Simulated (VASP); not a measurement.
# Gap, carriers and strain in CdCl2, part 8 of 11

Wanted: where the band edges of CdCl2 lie, how heavy the carriers are and how strain moves the gap. The start is a computed cell from the Materials Project.

VASP 6.6.1, plane waves and PAW; the level of theory is named at each step.

So far. Step 12 (Bands of the strained cell, strain hydrostatic 0.5 %): The run ends at a pressure of -2.03 GPa, with forces up to 0.0021 eV/Å. Step 14 (Bands of the strained cell, strain along x -0.5 %): The run ends at a pressure of -1.74 GPa, with forces up to 0.0031 eV/Å.

## Step 16: Bands of the strained cell, strain along x 0.5 %

Level of this step: LDA; plane waves and PAW (Cd, Cl) (VASP).

INCAR

```
SYSTEM = CdCl2
PREC = Accurate
ENCUT = 400
EDIFF = 1E-06
NELM = 100
ISMEAR = 0
SIGMA = 0.02
LREAL = .FALSE.
ALGO = Normal
GGA = CA
NBANDS = 26
LORBIT = 11
LWAVE = .FALSE.
LCHARG = .FALSE.
KPAR = 4
ISIF = 2
```

POSCAR

```
CdCl2
1.0
    3.8769060900      0.0000000000      0.0000000000
    1.9257609000      3.3483750000      0.0000000000
    0.6478973700      0.4710960000      6.1654530000
Cd Cl
1 2
Direct
    0.5000000000      0.5000000000      0.0000000000
    0.8119286094      0.8021447190      0.2232241320
    0.1880713906      0.1978552810      0.7767758680
```

KPOINTS

```
Automatic mesh
0
Gamma
8 8 6
0 0 0
```

KPOINTS_OPT

```
Line mode
16
Line-mode
Reciprocal
  0.50000000   0.00000000   0.00000000 X
  0.00000000   0.00000000   0.00000000 GAMMA

  0.00000000   0.00000000   0.00000000 GAMMA
  0.00000000   0.00000000   0.50000000 Y

  0.50000000   0.00000000   0.50000000 L
  0.00000000   0.00000000   0.00000000 GAMMA

  0.00000000   0.00000000   0.00000000 GAMMA
 -0.50000000  -0.50000000  -0.50000000 Z

  0.00000000  -0.50000000  -0.50000000 N
  0.00000000   0.00000000   0.00000000 GAMMA

  0.00000000   0.00000000   0.00000000 GAMMA
 -0.50000000  -0.50000000   0.00000000 M

  0.00000000  -0.50000000   0.00000000 R
  0.00000000   0.00000000   0.00000000 GAMMA
```

Potentials, in the order of the species: Cd and Cl (LDA family, release 64).

Run with:

```sh
> mpirun -np 4 vasp_std
```

The program printed:

```text
[... set-up lines as in an earlier step ...]
 entering main loop
       N       E                     dE             d eps       ncg     rms          rms(c)
DAV:   1     0.155404176144E+03    0.15540E+03   -0.10487E+04 10216   0.727E+02
DAV:   2    -0.844601374343E+00   -0.15625E+03   -0.14909E+03 12430   0.214E+02
DAV:   3    -0.970969516855E+01   -0.88651E+01   -0.88253E+01 12444   0.523E+01
DAV:   4    -0.978742151710E+01   -0.77726E-01   -0.77704E-01 12784   0.500E+00
[...]
DAV:  11    -0.918881947922E+01    0.34489E-05   -0.10920E-04 12562   0.970E-02    0.290E-02
DAV:  12    -0.918881992835E+01   -0.44912E-06   -0.12929E-05 12048   0.241E-02    0.771E-03
DAV:  13    -0.918882014455E+01   -0.21621E-06   -0.16646E-06 11692   0.118E-02
   1 F= -.91888201E+01 E0= -.91888201E+01  d E =-.221718E-26
 Start KPOINTS_OPT (optional k-point list driver)
k-point batch [1-112\112]
       N       E                     dE             ncg
DAV:   1     0.486172316923E+04   -0.36541E+05     5848
DAV:   2    -0.127921840123E+05   -0.17654E+05     6944
DAV:   3    -0.138289469537E+05   -0.10368E+04     7180
DAV:   4    -0.138382428559E+05   -0.92959E+01     7124
DAV:   5    -0.138383820261E+05   -0.13917E+00     7376
DAV:   6    -0.138383848584E+05   -0.28323E-02     7124
DAV:   7    -0.138383849243E+05   -0.65984E-04     7244
DAV:   8    -0.138383849257E+05   -0.13853E-05     5400
DAV:   9    -0.138383849259E+05   -0.21244E-06     4558
```

Wall time 35 s (4 MPI ranks of Intel Xeon 6975P-C (Granite Rapids), shared host); peak memory 1.8 GiB; 2.3 min of CPU time.

OUTCAR, selected parts (step 16):

```text
  Total       -1.2084377     -1.1656311     -0.5389795      0.0262369     -0.0042725      0.0023901
  in kB      -24.1908140    -23.3339017    -10.7894281      0.5252167     -0.0855278      0.0478460
  external PRESSURE =     -19.4380479 kB  Pullay stress =       0.0000000 kB

 POSITION                                       TOTAL-FORCE (eV/Angst)
 -----------------------------------------------------------------------------------
      2.90133      1.67419      0.00000         0.000000     -0.000000      0.000000
      4.83714      2.79104      1.37628        -0.001562      0.000548     -0.000078
      1.61343      1.02843      4.78918         0.001562     -0.000548      0.000078
 -----------------------------------------------------------------------------------
    total drift:                                0.000000      0.000000      0.000000

  FREE ENERGIE OF THE ION-ELECTRON SYSTEM (eV)
  ---------------------------------------------------
  free  energy   TOTEN  =        -9.1888201446 eV

  energy  without entropy=       -9.1888201446  energy(sigma->0) =       -9.18882014

[... 2 parts as in an earlier step ...]

[... 1 further part left out ...]
[key lines of the parts left out:]
E-fermi :  -0.9038
```

The electronic bands at the labelled points (eV, zero at the valence-band top; v1 is the highest filled band, c1 the lowest empty one):

```
          point     v4     v3     v2     v1    c1    c2    c3    c4
              X  -1.65  -1.47  -0.31  -0.06  4.84  7.01  9.04  9.68
0.47 of the way  -1.23  -1.15  -0.21  -0.07  4.84  6.89  8.24  9.68
              Γ  -0.66  -0.25  -0.14  -0.08  3.39  5.94  8.90  8.97
0.47 of the way  -0.70  -0.59  -0.09  -0.08  3.76  5.90  8.88  8.93
              Y  -0.75  -0.69  -0.10  -0.04  4.25  5.79  8.86  8.92
      jump to L  -1.62  -1.09  -0.17  -0.07  4.59  6.67  9.41  9.42
0.53 of the way  -1.13  -0.99  -0.19  -0.08  4.79  6.62  8.13  9.58
              Γ  -0.66  -0.25  -0.14  -0.08  3.39  5.94  8.90  8.97
0.53 of the way  -1.19  -1.07  -0.36  -0.15  4.72  7.14  8.21  9.43
              Z  -1.61  -1.09  -0.39  -0.17  4.73  7.05  8.98  9.80
      jump to N  -1.64  -1.10  -0.17  -0.06  4.57  6.61  9.38  9.43
0.53 of the way  -1.14  -0.97  -0.17  -0.10  4.76  6.62  8.14  9.54
              Γ  -0.66  -0.25  -0.14  -0.08  3.39  5.94  8.90  8.97
0.47 of the way  -1.15  -0.94  -0.13  -0.07  4.64  6.74  8.00  9.54
              M  -1.69  -1.44  -0.05  -0.02  4.65  6.68  8.64  9.56
      jump to R  -1.67  -1.43  -0.35  -0.07  4.82  7.03  9.07  9.64
0.47 of the way  -1.25  -1.15  -0.23  -0.08  4.84  6.90  8.26  9.64
              Γ  -0.66  -0.25  -0.14  -0.08  3.39  5.94  8.90  8.97
```

Of the projections kept (Cd, Cl), the largest for each band there; the rest of the weight can lie on other orbitals:

```
point       v4       v3       v2       v1       c1       c2       c3       c4
    X  Cl 0.93  Cl 0.95  Cl 0.88  Cl 0.87  Cd 0.63  Cd 0.58  Cd 0.54  Cd 0.65
    Γ  Cl 0.97  Cl 0.99  Cl 0.85  Cl 0.85  Cd 0.52  Cd 0.70  Cd 0.91  Cd 0.92
    Y  Cl 0.97  Cl 0.97  Cl 0.85  Cl 0.85  Cl 0.53  Cd 0.57  Cd 0.93  Cd 0.93
    L  Cl 0.93  Cl 0.95  Cl 0.88  Cl 0.88  Cd 0.64  Cd 0.53  Cd 0.84  Cd 0.77
    Γ  Cl 0.97  Cl 0.99  Cl 0.85  Cl 0.85  Cd 0.52  Cd 0.70  Cd 0.91  Cd 0.92
    Z  Cl 0.92  Cl 0.95  Cl 0.88  Cl 0.87  Cd 0.62  Cd 0.51  Cd 0.96  Cd 0.55
```

For the least gap on mesh and path, step 8 gave 3.40 eV; this run, with strain along x 0.5 %, gives 3.39 eV.

## Step 17: Strained cell, atoms relaxed

INCAR: that of step 16 with these lines changed.

```diff
@@ -10,3 +10,3 @@
 GGA = CA
-NBANDS = 26
+NBANDS = 19
 LORBIT = 11
@@ -15,2 +15,5 @@
 KPAR = 4
+IBRION = 2
+NSW = 30
 ISIF = 2
+EDIFFG = -0.003
```

POSCAR

```
CdCl2
1.0
    3.8576180000      0.0000000000      0.0000000000
    1.9161800000      3.3316331250      0.0000000000
    0.6446740000      0.4687405200      6.1654530000
Cd Cl
1 2
Direct
    0.5000000000      0.5000000000      0.0000000000
    0.8119801272      0.8019492621      0.2241240807
    0.1880198728      0.1980507379      0.7758759193
```

KPOINTS is that of step 16.

Run with:

```sh
> mpirun -np 4 vasp_std
```

The program printed:

```text
[... set-up lines as in an earlier step ...]
 entering main loop
       N       E                     dE             d eps       ncg     rms          rms(c)
DAV:   1     0.156243655610E+03    0.15624E+03   -0.10998E+04  7480   0.997E+02
DAV:   2    -0.389924307739E+00   -0.15663E+03   -0.15191E+03  9040   0.267E+02
DAV:   3    -0.969250987962E+01   -0.93026E+01   -0.92731E+01  8717   0.669E+01
DAV:   4    -0.979004618183E+01   -0.97536E-01   -0.97499E-01  9571   0.715E+00
[...]
DAV:  11    -0.919813208900E+01    0.15180E-04   -0.11440E-04  8344   0.137E-01    0.239E-02
DAV:  12    -0.919813654364E+01   -0.44546E-05   -0.16197E-05  8141   0.309E-02    0.542E-03
DAV:  13    -0.919813653950E+01    0.41487E-08   -0.13465E-06  5821   0.156E-02
   1 F= -.91981365E+01 E0= -.91981365E+01  d E =-.919814E+01
[...]
N       E                     dE             d eps       ncg     rms          rms(c)
DAV:   1    -0.919818835111E+01   -0.51807E-04   -0.80743E-03  7523   0.424E-01    0.497E-02
DAV:   2    -0.919821531230E+01   -0.26961E-04   -0.29988E-04  8994   0.104E-01    0.161E-02
DAV:   3    -0.919821442465E+01    0.88765E-06   -0.25572E-06  9322   0.115E-02
   2 F= -.91982144E+01 E0= -.91982144E+01  d E =-.778852E-04
 trial-energy change:   -0.000078  1 .order   -0.000077   -0.000092   -0.000063
 step:   3.2168(harm=  3.2168)  dis= 0.00477  next Energy=    -9.198284 (dE=-0.147E-03)
[...]
N       E                     dE             d eps       ncg     rms          rms(c)
DAV:   1    -0.919816625338E+01    0.49059E-04   -0.39258E-02  7460   0.934E-01    0.108E-01
DAV:   2    -0.919829505156E+01   -0.12880E-03   -0.14432E-03  9026   0.229E-01    0.352E-02
DAV:   3    -0.919829110963E+01    0.39419E-05   -0.12291E-05  9545   0.252E-02    0.235E-02
DAV:   4    -0.919828975516E+01    0.13545E-05   -0.13790E-05  8277   0.201E-02    0.627E-03
DAV:   5    -0.919828973134E+01    0.23820E-07   -0.21634E-06  7484   0.861E-03
   3 F= -.91982897E+01 E0= -.91982897E+01  d E =-.153192E-03
[...]
reached required accuracy - stopping structural energy minimisation
```

Run time: 36 s. Hardware: 4 MPI ranks; peak memory 1.2 GiB; 2.4 min of CPU time.

OUTCAR, selected parts (step 17):

```text
  Total       -1.0534053     -1.0082332     -0.5342516      0.0260879     -0.0055340      0.0024752
  in kB      -21.2992688    -20.3859151    -10.8022707      0.5274822     -0.1118952      0.0500478
  external PRESSURE =     -17.4958182 kB  Pullay stress =       0.0000000 kB

 POSITION                                       TOTAL-FORCE (eV/Angst)
 -----------------------------------------------------------------------------------
      2.88690      1.66582      0.00000        -0.000000     -0.000000      0.000000
      4.81319      2.77700      1.38660        -0.001145      0.000846      0.000939
      1.60528      1.02338      4.77885         0.001145     -0.000846     -0.000939
 -----------------------------------------------------------------------------------
    total drift:                                0.000000      0.000000     -0.000000

  FREE ENERGIE OF THE ION-ELECTRON SYSTEM (eV)
  ---------------------------------------------------
  free  energy   TOTEN  =        -9.1982897313 eV

  energy  without entropy=       -9.1982897313  energy(sigma->0) =       -9.19828973

[... 2 parts as in an earlier step ...]

[... 2 further parts left out ...]
[key lines of the parts left out:]
E-fermi :  -0.8225
```

## Step 18: Bands of the strained cell

INCAR: that of step 17 with these lines changed.

```diff
@@ -10,3 +10,3 @@
 GGA = CA
-NBANDS = 19
+NBANDS = 26
 LORBIT = 11
@@ -15,5 +15,2 @@
 KPAR = 4
-IBRION = 2
-NSW = 30
 ISIF = 2
-EDIFFG = -0.003
```

POSCAR

```
CdCl2
1.0
    3.8576180000      0.0000000000      0.0000000000
    1.9161800000      3.3316331250      0.0000000000
    0.6446740000      0.4687405200      6.1654530000
Cd Cl
1 2
Direct
    0.5000000000      0.5000000000      0.0000000000
    0.8118105484      0.8018819955      0.2248979981
    0.1881894516      0.1981180045      0.7751020019
```

KPOINTS is that of step 17.

KPOINTS_OPT is that of step 16.

Run with:

```sh
> mpirun -np 4 vasp_std
```

The program printed:

```text
[... set-up lines as in an earlier step ...]
 entering main loop
       N       E                     dE             d eps       ncg     rms          rms(c)
DAV:   1     0.155570055206E+03    0.15557E+03   -0.10463E+04 10256   0.728E+02
DAV:   2    -0.841834627495E+00   -0.15641E+03   -0.14892E+03 12384   0.214E+02
DAV:   3    -0.971446054574E+01   -0.88726E+01   -0.88331E+01 12542   0.526E+01
DAV:   4    -0.979192182732E+01   -0.77461E-01   -0.77439E-01 12638   0.499E+00
[...]
DAV:  11    -0.919828915385E+01    0.45772E-05   -0.11158E-04 12564   0.994E-02    0.293E-02
DAV:  12    -0.919828945086E+01   -0.29701E-06   -0.13071E-05 12034   0.244E-02    0.807E-03
DAV:  13    -0.919828963761E+01   -0.18675E-06   -0.16726E-06 11692   0.119E-02
   1 F= -.91982896E+01 E0= -.91982896E+01  d E =-.749287E-37
 Start KPOINTS_OPT (optional k-point list driver)
k-point batch [1-112\112]
       N       E                     dE             ncg
DAV:   1     0.553008535404E+04   -0.35621E+05     5856
DAV:   2    -0.121156339195E+05   -0.17646E+05     6976
DAV:   3    -0.131272039120E+05   -0.10116E+04     7088
DAV:   4    -0.131361377799E+05   -0.89339E+01     7182
DAV:   5    -0.131362730342E+05   -0.13525E+00     7202
DAV:   6    -0.131362757787E+05   -0.27446E-02     7206
DAV:   7    -0.131362758423E+05   -0.63603E-04     7196
DAV:   8    -0.131362758437E+05   -0.13318E-05     5378
DAV:   9    -0.131362758439E+05   -0.20794E-06     4350
```

It took 36 s on 4 MPI ranks; peak memory 1.8 GiB.

OUTCAR, selected parts (step 18):

```text
  Total       -1.0450911     -0.9999968     -0.5304235      0.0260546     -0.0055122      0.0024458
  in kB      -21.1311613    -20.2193782    -10.7248689      0.5268093     -0.1114539      0.0494526
  external PRESSURE =     -17.3584694 kB  Pullay stress =       0.0000000 kB

 POSITION                                       TOTAL-FORCE (eV/Angst)
 -----------------------------------------------------------------------------------
      2.88690      1.66582      0.00000         0.000000     -0.000000      0.000000
      4.81319      2.77700      1.38660        -0.001168      0.000851      0.001411
      1.60528      1.02338      4.77885         0.001168     -0.000851     -0.001411
 -----------------------------------------------------------------------------------
    total drift:                                0.000000      0.000000     -0.000000

  FREE ENERGIE OF THE ION-ELECTRON SYSTEM (eV)
  ---------------------------------------------------
  free  energy   TOTEN  =        -9.1982896376 eV

  energy  without entropy=       -9.1982896376  energy(sigma->0) =       -9.19828964

[... 2 parts as in an earlier step ...]

[... 1 further part left out ...]
[key lines of the parts left out:]
E-fermi :  -0.8061
```

The run ends at a pressure of -1.74 GPa, with forces up to 0.0020 eV/Å.

## Step 19: Strained cell, atoms relaxed

INCAR: that of step 18 with these lines changed.

```diff
@@ -10,3 +10,3 @@
 GGA = CA
-NBANDS = 26
+NBANDS = 19
 LORBIT = 11
@@ -15,2 +15,5 @@
 KPAR = 4
+IBRION = 2
+NSW = 30
 ISIF = 2
+EDIFFG = -0.003
```

POSCAR

```
CdCl2
1.0
    3.8576180000      0.0000000000      0.0000000000
    1.9161800000      3.3651168750      0.0000000000
    0.6446740000      0.4734514800      6.1654530000
Cd Cl
1 2
Direct
    0.5000000000      0.5000000000      0.0000000000
    0.8119801272      0.8019492621      0.2241240807
    0.1880198728      0.1980507379      0.7758759193
```

KPOINTS is that of step 18.

Run with:

```sh
> mpirun -np 4 vasp_std
```

The program printed:

```text
[... set-up lines as in an earlier step ...]
 entering main loop
       N       E                     dE             d eps       ncg     rms          rms(c)
DAV:   1     0.156709798914E+03    0.15671E+03   -0.11011E+04  7496   0.997E+02
DAV:   2    -0.196859310436E+00   -0.15691E+03   -0.15235E+03  9073   0.266E+02
DAV:   3    -0.968851226562E+01   -0.94917E+01   -0.94615E+01  8701   0.673E+01
DAV:   4    -0.978853697418E+01   -0.10002E+00   -0.99989E-01  9597   0.723E+00
[...]
DAV:  11    -0.918843923343E+01    0.14512E-04   -0.10996E-04  8304   0.131E-01    0.235E-02
DAV:  12    -0.918844387732E+01   -0.46439E-05   -0.16402E-05  8092   0.313E-02    0.510E-03
DAV:  13    -0.918844386987E+01    0.74529E-08   -0.13442E-06  5788   0.154E-02
   1 F= -.91884439E+01 E0= -.91884439E+01  d E =-.918844E+01
[...]
N       E                     dE             d eps       ncg     rms          rms(c)
DAV:   1    -0.918850576119E+01   -0.61884E-04   -0.94017E-03  7496   0.455E-01    0.520E-02
DAV:   2    -0.918853713166E+01   -0.31370E-04   -0.34831E-04  8996   0.112E-01    0.169E-02
DAV:   3    -0.918853616041E+01    0.97125E-06   -0.29714E-06  9494   0.123E-02
   2 F= -.91885362E+01 E0= -.91885362E+01  d E =-.922905E-04
 trial-energy change:   -0.000092  1 .order   -0.000091   -0.000106   -0.000076
 step:   3.4878(harm=  3.4878)  dis= 0.00555  next Energy=    -9.188629 (dE=-0.185E-03)
[...]
N       E                     dE             d eps       ncg     rms          rms(c)
DAV:   1    -0.918845147079E+01    0.85661E-04   -0.57408E-02  7454   0.113E+00    0.130E-01
DAV:   2    -0.918864038512E+01   -0.18891E-03   -0.21154E-03  9062   0.277E-01    0.418E-02
DAV:   3    -0.918863466236E+01    0.57228E-05   -0.17801E-05  9508   0.301E-02    0.281E-02
DAV:   4    -0.918863265409E+01    0.20083E-05   -0.21175E-05  8313   0.248E-02    0.742E-03
DAV:   5    -0.918863259542E+01    0.58665E-07   -0.33439E-06  7838   0.107E-02
   3 F= -.91886326E+01 E0= -.91886326E+01  d E =-.188726E-03
[...]
reached required accuracy - stopping structural energy minimisation
```

The job ended after 34 s (4 MPI ranks; peak memory 1.1 GiB).

From OUTCAR (step 19):

```text
  Total       -1.1346930     -1.2458356     -0.5452645      0.0259813     -0.0014234      0.0027858
  in kB      -22.7145736    -24.9394546    -10.9152435      0.5201005     -0.0284946      0.0557670
  external PRESSURE =     -19.5230906 kB  Pullay stress =       0.0000000 kB

 POSITION                                       TOTAL-FORCE (eV/Angst)
 -----------------------------------------------------------------------------------
      2.88690      1.68256      0.00000        -0.000000      0.000000      0.000000
      4.81306      2.80523      1.37628        -0.001537      0.001761      0.000377
      1.60541      1.03334      4.78917         0.001537     -0.001761     -0.000377
 -----------------------------------------------------------------------------------
    total drift:                                0.000000      0.000000     -0.000000

  FREE ENERGIE OF THE ION-ELECTRON SYSTEM (eV)
  ---------------------------------------------------
  free  energy   TOTEN  =        -9.1886325954 eV

  energy  without entropy=       -9.1886325954  energy(sigma->0) =       -9.18863260

[... 2 parts as in an earlier step ...]

[... 2 further parts left out ...]
[key lines of the parts left out:]
E-fermi :  -0.9108
```

(Part 8 of 11 ends here.)

[Lines on the potential files, build, host, timing and source positions are cut from VASP's logs without a mark.]

[Logs are printed without paths, hosts, clocks, repeated set-up lines and the standing remarks that a program may print on its own settings, such as how far it seeks lower states.]

[Hosts, paths, dates, database ids (printed as entryN), source tags and the programs' standing remarks are cut or masked in the printed files.]

[In band tables of VASP the shares of atoms and orbitals are scaled to a sum of 1 inside the atoms' spheres.]
